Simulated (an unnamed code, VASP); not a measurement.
# Two plane-wave programs on Si

The input INCAR:

```
SYSTEM = Si
PREC = Accurate
ENCUT = 520
EDIFF = 1E-6
ISMEAR = 0
SIGMA = 0.05
LREAL = .False.
LASPH = .True.
NELM = 100
ALGO = Normal
ISIF = 2
LWAVE = .False.
LCHARG = .True.
GGA = PE
LELF = .True.
LVHAR = .True.
NBANDS = 11
```

KPOINTS

```
Automatic mesh
0
Gamma
  10 10 10
  0 0 0
```

The input POSCAR:

```
Si
1.0
    0.0000000000      2.6800911218      2.7795225025
    2.6800911218      0.0000000000      2.7795225025
    2.6800911218      2.6800911218      0.0000000000
Si
2
Direct
    0.5000000000      0.5000000000      0.5000000000
    0.7500000000      0.7500000000      0.7500000000
```

Input for the unnamed code:

```yaml
crystal:
  lattice:
    - [0.0, 2.6800911218, 2.7795225025]
    - [2.6800911218, 0.0, 2.7795225025]
    - [2.6800911218, 2.6800911218, 0.0]
  atoms:
    - { symbol: Si, position: [0.5, 0.5, 0.5] }
    - { symbol: Si, position: [0.75, 0.75, 0.75] }
basis:
  ecutwfc: 420
kpoints:
  mp_grid: { grid: [10, 10, 10] }
hamiltonian:
  xc: pbe
scf:
  occupations: { method: gaussian, width: 0.05 }
output:
  forces: true
  stress: true
  eigenvalues: true
```

Alike in both runs: task single point; functional PBE; k mesh 10 × 10 × 10; occupations gaussian, width 0.05 eV; no spin polarisation.

```csv
,VASP,unnamed code
version,VASP 6.6.1,unnamed code
potentials or method,"VASP PAW PBE potentials, release 64 (Si), cutoff 520 eV","scalar-relativistic, plane waves, PAW"
valence electrons in the cell,8,8
```

|  | VASP | unnamed code | unnamed code less VASP |
| --- | --- | --- | --- |
| gap on the k mesh at the Fermi level (eV) | 0.38 | 0.38 | -0.002 |
| least direct gap on the mesh (eV) | 2.44 | 2.43 | -0.005 |
| pressure (GPa) | 2.2 | 2.3 | +0.08 |
| traceless stress, the component that is largest in VASP (GPa) | -2.49 | -2.48 | +0.007 |

Run times:

|  | unnamed code | VASP |
| --- | --- | --- |
| wall time | 2 s | not given |
| run on | 1 thread | 1 core |
| processor | Arm Neoverse V1 | Intel Xeon 8259CL |
| launch command | `dft run input.yaml --threads 1 --pin off --max-ram 2048MiB --backend cpu --events-out ev --progress --plain --runs-dir out` | `mpirun -np 1 vasp_std > vasp.out` |

Each time is that of a single run on a shared host, so it is rough. A run may also have computed things that aren't shown. The unnamed code was a development build.
